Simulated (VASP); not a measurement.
Set up this calculation in VASP 6.6.1, as the native input.

* Task: single point
* Functional: PBE
* Potentials or basis: VASP PAW PBE potentials, release 64 (Re, C)
* Cutoff: 520 eV
* k mesh: 11 × 11 × 3
* Occupations: gaussian, width 0.012 eV
* Spin: no spin polarisation
* Further INCAR settings: ALGO = Normal; EDIFF = 1e-06

The structure of Re2C lies in POSCAR:

```
Re2C
1.0
    2.8557741595      0.0000000000      0.0000000000
   -1.4278870797      2.4731729696      0.0000000000
    0.0000000000      0.0000000000      9.8628597200
Re C
4 2
Direct
    0.3333333333      0.6666666667      0.8916501900
    0.6666666667      0.3333333333      0.3916501900
    0.6666666667      0.3333333333      0.1083498100
    0.3333333333      0.6666666667      0.6083498100
    0.6666666667      0.3333333333      0.7500000000
    0.3333333333      0.6666666667      0.2500000000
```

The cell is a database's computed one.

The input as run:

INCAR

```
PREC = Accurate ; ENCUT = 520
EDIFF = 1E-6 ; ISMEAR = 0
SIGMA = 0.012 ; LREAL = False
LASPH = True ; NELM = 80
ALGO = Normal ; ISIF = 2
LWAVE = False ; LCHARG = False
GGA = PE
```

KPOINTS

```
regular mesh
0
Gamma
  11 11 3
```

Potentials or basis: VASP PAW PBE potentials, release 64 (Re, C).

Command:

```console
$ cat potpaw_PBE.64/Re/POTCAR potpaw_PBE.64/C/POTCAR > POTCAR
$ mpirun -np 1 vasp_std > vasp.out
```

It gave:

```
Pressure               : 3.4 GPa
Largest force          : 0.120 eV/Å
Band gap on the k mesh : none (metal or under the smearing width)
```

It took 58 s on 1 thread of AMD EPYC 9R14 (Zen 4), on a shared host, peak memory 0.18 GiB.
